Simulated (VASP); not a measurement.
# Al2Zn (P-3m1) in VASP: a series of runs, part 2 of 2

VASP 6.6.1. Earlier steps stand in the parts before.

## 4. Single point, PBEsol (13.10 Å³/atom)

Contents of INCAR:

```
SYSTEM = Al2Zn
PREC = Accurate
ENCUT = 520
EDIFF = 1E-6
ISMEAR = 0
SIGMA = 0.15
LREAL = .FALSE.
LASPH = .TRUE.
NELM = 60
ALGO = Normal
ISIF = 2
LWAVE = .FALSE.
LCHARG = .FALSE.
GGA = PS
NBANDS = 16
```

Contents of KPOINTS:

```
Automatic mesh
0
G
  18 18 6
  0 0 0
```

Contents of POSCAR:

```
Al2Zn
1.0
    2.6908481219      0.0000000000      0.0000000000
   -1.3454240610      2.3303428313      0.0000000000
    0.0000000000      0.0000000000      6.2659089367
Al Zn
2 1
Direct
    0.3333333333      0.6666666667      0.3290843613
    0.6666666667      0.3333333333      0.6709156387
    0.0000000000      0.0000000000      0.0000000000
```

Potentials or basis: VASP PAW PBE potentials, release 64 (Al, Zn).

The run is started by

```bash
> cat potpaw_PBE.64/Al/POTCAR potpaw_PBE.64/Zn/POTCAR > POTCAR
> mpirun -np 1 vasp_std > vasp.out
```

OUTCAR:

```text
SYSTEM = Al2Zn
   PREC = Accurate
   ENCUT = 520
   EDIFF = 1E-6
   ISMEAR = 0
   LREAL = .FALSE.
   LASPH = .TRUE.
   NELM = 60
   ISIF = 2
   GGA = PS

 ion  position               nearest neighbor table
   1  0.333  0.667  0.329-   3 2.58   3 2.58   3 2.58   2 2.65   2 2.65   2 2.65
   2  0.667  0.333  0.671-   3 2.58   3 2.58   3 2.58   1 2.65   1 2.65   1 2.65
   3  0.000  0.000  0.000-   1 2.58   2 2.58   2 2.58   1 2.58   2 2.58   1 2.58

  LATTYP: Found a hexagonal cell.
 ALAT       =     2.6908481219
 C/A-ratio  =     2.3286000000

  Lattice vectors:

 A1 = (   2.6908481219,   0.0000000000,   0.0000000000)
 A2 = (  -1.3454240610,   2.3303428313,   0.0000000000)
 A3 = (   0.0000000000,   0.0000000000,   6.2659089367)

Analysis of symmetry for initial positions (statically):
=====================================================================
 Subroutine PRICEL returns:
 Original cell was already a primitive cell.

 Routine SETGRP: Setting up the symmetry group for a
 hexagonal supercell.

 Subroutine GETGRP returns: Found 12 space group operations
 (whereof 12 operations were pure point group operations)
[... 169 lines left out ...]
 cond. band min:       8.5234400978   @ k =   0.3333   0.0556   0.5000
 fundamental gap:      0.0050735376
 Fermi energy:         8.5232421745

 k-point     1 :       0.0000    0.0000    0.0000
  band No.  band energies     occupation
      1      -4.0356      2.00000
      2      -0.8369      2.00000
      3      -0.3149      2.00000
      4       0.2891      2.00000
      5       0.2891      2.00000
      6       0.6477      2.00000
[... 433 lines left out ...]
      3       0.1914      2.00000
      4       0.4485      2.00000
      5       0.8005      2.00000
      6       2.0824      2.00000
[... 8 lines left out ...]
     15      16.3685      0.00000
     16      16.9639      0.00000

 [... further k-points ...]

------------------------ aborting loop because EDIFF is reached ----------------------------------------

  FORCE on cell =-STRESS in cart. coord.  units (eV):
  Direction    XX          YY          ZZ          XY          YZ          ZX
  --------------------------------------------------------------------------------------
  -------------------------------------------------------------------------------------
  Total        5.1468656      5.1468656      6.1016516     -0.0000000      0.0000000      0.0000000
  in kB      209.8748157    209.8748157    248.8083238     -0.0000000      0.0000000      0.0000000
  external PRESSURE =     222.8526517 kB  Pullay stress =       0.0000000 kB

 VOLUME and BASIS-vectors are now :
 -----------------------------------------------------------------------------
  energy-cutoff  :      520.00
  volume of cell :       39.29
      direct lattice vectors                 reciprocal lattice vectors
     2.690848122  0.000000000  0.000000000     0.371630042  0.214560705  0.000000000
    -1.345424061  2.330342831  0.000000000     0.000000000  0.429121409  0.000000000
     0.000000000  0.000000000  6.265908937     0.000000000  0.000000000  0.159593765

 POSITION                                       TOTAL-FORCE (eV/Angst)
 -----------------------------------------------------------------------------------
     -0.00000      1.55356      2.06201        -0.000000     -0.000000      0.031218
      1.34542      0.77678      4.20390         0.000000      0.000000     -0.031218
      0.00000      0.00000      0.00000         0.000000      0.000000      0.000000
 -----------------------------------------------------------------------------------
    total drift:                                0.000000      0.000000     -0.000000

  FREE ENERGIE OF THE ION-ELECTRON SYSTEM (eV)
  ---------------------------------------------------
  free  energy   TOTEN  =        -9.2639692065 eV

  energy  without entropy=       -9.2514742679  energy(sigma->0) =       -9.25772174
```

OSZICAR:

```text
N       E                     dE             d eps       ncg     rms          rms(c)
DAV:   1     0.585945931120E+02    0.58595E+02   -0.84234E+03  6480   0.130E+03
DAV:   2    -0.792105584539E+01   -0.66516E+02   -0.62759E+02  7024   0.227E+02
DAV:   3    -0.102688201385E+02   -0.23478E+01   -0.23356E+01  8344   0.417E+01
DAV:   4    -0.102940917186E+02   -0.25272E-01   -0.25268E-01  7568   0.405E+00
DAV:   5    -0.102946433243E+02   -0.55161E-03   -0.55160E-03  8592   0.634E-01    0.587E+00
DAV:   6    -0.944354979547E+01    0.85109E+00   -0.60749E+00  8200   0.671E+01    0.561E+00
DAV:   7    -0.928856123602E+01    0.15499E+00   -0.62889E-01  8024   0.180E+01    0.238E+00
DAV:   8    -0.926719582659E+01    0.21365E-01   -0.50011E-02  8216   0.339E+00    0.477E-01
DAV:   9    -0.926411297537E+01    0.30829E-02   -0.98157E-03  8320   0.282E+00    0.110E-01
DAV:  10    -0.926397391119E+01    0.13906E-03   -0.76785E-04  8672   0.583E-01    0.849E-02
DAV:  11    -0.926397021630E+01    0.36949E-05   -0.55922E-05  9096   0.762E-02    0.313E-02
DAV:  12    -0.926396920481E+01    0.10115E-05   -0.48661E-06  7560   0.503E-02    0.610E-03
DAV:  13    -0.926396920654E+01   -0.17340E-08   -0.41710E-07  3992   0.694E-03
   1 F= -.92639692E+01 E0= -.92577217E+01  d E =-.124949E-01
```

It took 72 s on 1 thread of Intel Xeon Platinum 8259CL at 2.50GHz (Skylake/Cascade Lake), shared host; peak memory 0.24 GiB.

What came out:

| Property | Result |
| --- | --- |
| Free energy | -9.2640 eV |
| Pressure | 22.3 GPa |
| Largest force | 0.031 eV/Å |
| Band gap on the k mesh | zero (bands 9 and 10 overlap by 4.37 eV) |

Forces on the atoms (eV/Å):
```
Al   0.000  0.000  0.031
Al   0.000  0.000 -0.031
Zn   0.000  0.000  0.000
```

Stress tensor (GPa, compression positive):
```
20.99  0.00  0.00
 0.00 20.99  0.00
 0.00  0.00 24.88
```

Levels at points of the mesh, in eV from the Fermi level:
```csv
k point,band 5,band 6,band 7,band 8,band 9,band 10,band 11,band 12,band 13,band 14
"(0.00, 0.00, 0.00)",-8.23,-7.88,-7.86,-7.86,1.97,3.16,12.06,12.06,12.65,12.65
"(0.50, 0.00, 0.00)",-7.49,-5.72,-5.23,-2.93,-2.10,-1.26,-0.46,6.60,7.09,8.21
"(0.00, 0.00, 0.50)",-8.23,-7.86,-7.86,-4.66,-2.93,9.27,11.19,12.58,12.58,12.60
"(0.50, 0.00, 0.50)",-7.49,-5.35,-4.66,-4.57,-3.55,1.62,2.89,2.98,3.85,7.27
```

Caveat: the cell stands under pressure; the PAW data sets were made with another functional, which shifts forces and pressure a little.

## 5. Single point, PBEsol (13.10 Å³/atom)

Contents of INCAR:

```
SYSTEM = Al2Zn
  PREC = Accurate
  ENCUT = 520
  EDIFF = 1E-6
  ISMEAR = 0
  SIGMA = 0.15
  LREAL = .False.
  LASPH = .True.
  NELM = 60
  ALGO = Fast
  ISIF = 2
  LWAVE = .False.
  LCHARG = .True.
  GGA = PS
  LELF = .True.
  LVHAR = .True.
  NBANDS = 16
```

Contents of KPOINTS:

```
Automatic mesh
0
Gamma
  18 18 6
  0 0 0
```

Contents of POSCAR:

```
Al2Zn
1.0
    2.4817965965      0.0000000000      0.0000000000
   -1.2408982983      2.1492988996      0.0000000000
    0.0000000000      0.0000000000      7.3659722984
Al Zn
2 1
Direct
    0.3333333333      0.6666666667      0.3290843613
    0.6666666667      0.3333333333      0.6709156387
    0.0000000000      0.0000000000      0.0000000000
```

The run is started by

```bash
> cat potpaw_PBE.64/Al/POTCAR potpaw_PBE.64/Zn/POTCAR > POTCAR
> mpirun -np 1 vasp_std > vasp.out
```

It took 93 s on 1 thread of Intel Xeon Platinum 8259CL at 2.50GHz (Skylake/Cascade Lake), shared host; peak memory 0.24 GiB.

It converged, with:

```
Free energy            : -8.7495 eV
Pressure               : 28.9 GPa
Largest force          : 0.116 eV/Å
Band gap on the k mesh : zero (bands 9 and 10 overlap by 2.80 eV)
```

Forces on the atoms (eV/Å):
```
Al   0.000  0.000  0.116
Al   0.000  0.000 -0.116
Zn   0.000  0.000  0.000
```

Stress tensor (GPa, compression positive):
```
39.73  0.00  0.00
 0.00 39.73  0.00
 0.00  0.00  7.20
```

Levels at points of the mesh, in eV from the Fermi level:
```
           k point  band 6  band 7  band 8  band 9  band 10  band 11  band 12  band 13
(0.00, 0.00, 0.00)   -8.31   -7.61   -7.61   -1.78    -1.03    11.02    11.24    15.40
(0.50, 0.00, 0.00)   -4.65   -4.61   -2.84   -1.78    -1.06    -0.12     5.34     5.62
(0.00, 0.00, 0.50)   -7.61   -7.61   -6.06   -5.91     3.90     4.89    15.52    15.52
(0.50, 0.00, 0.50)   -4.77   -4.04   -3.64   -2.61     1.15     1.45     2.16     2.67
```

Caveat: the stress differs along the axes, from 7 to 40 GPa; the PAW data sets were made with another functional, which shifts forces and pressure a little.

## 6. The runs side by side

```csv
cell,gap on the mesh (eV),pressure (GPa),largest force (eV/Å)
"a = 2.802, b = 2.802, c = 5.779 Å, angles 90.0, 90.0, 120.0°, 3 atoms",none,25.4,0.23
"a = 2.584, b = 2.584, c = 6.794 Å, angles 90.0, 90.0, 120.0°, 3 atoms",none,23.2,0.10
"a = 2.691, b = 2.691, c = 6.266 Å, angles 90.0, 90.0, 120.0°, 3 atoms",none,22.3,0.03
"a = 2.482, b = 2.482, c = 7.366 Å, angles 90.0, 90.0, 120.0°, 3 atoms",none,28.9,0.12
```

Alike in all rows: task single point; level PBEsol; potentials or basis VASP PAW PBE potentials, release 64 (Al, Zn); no spin polarisation; k mesh 18 × 18 × 6; cutoff (eV) 520; smearing gaussian 0.15 eV.

Caveats: the PAW data sets were made with another functional, which shifts forces and pressure a little; the stress differs along the axes, from 21 to 35 GPa (at least some runs); the stress differs along the axes, from 15 to 28 GPa (at least some runs); the cell stands under pressure (at least some runs); the stress differs along the axes, from 7 to 40 GPa (at least some runs).

Total energies depend on the potentials used, so only differences within one code and one set of settings carry meaning.
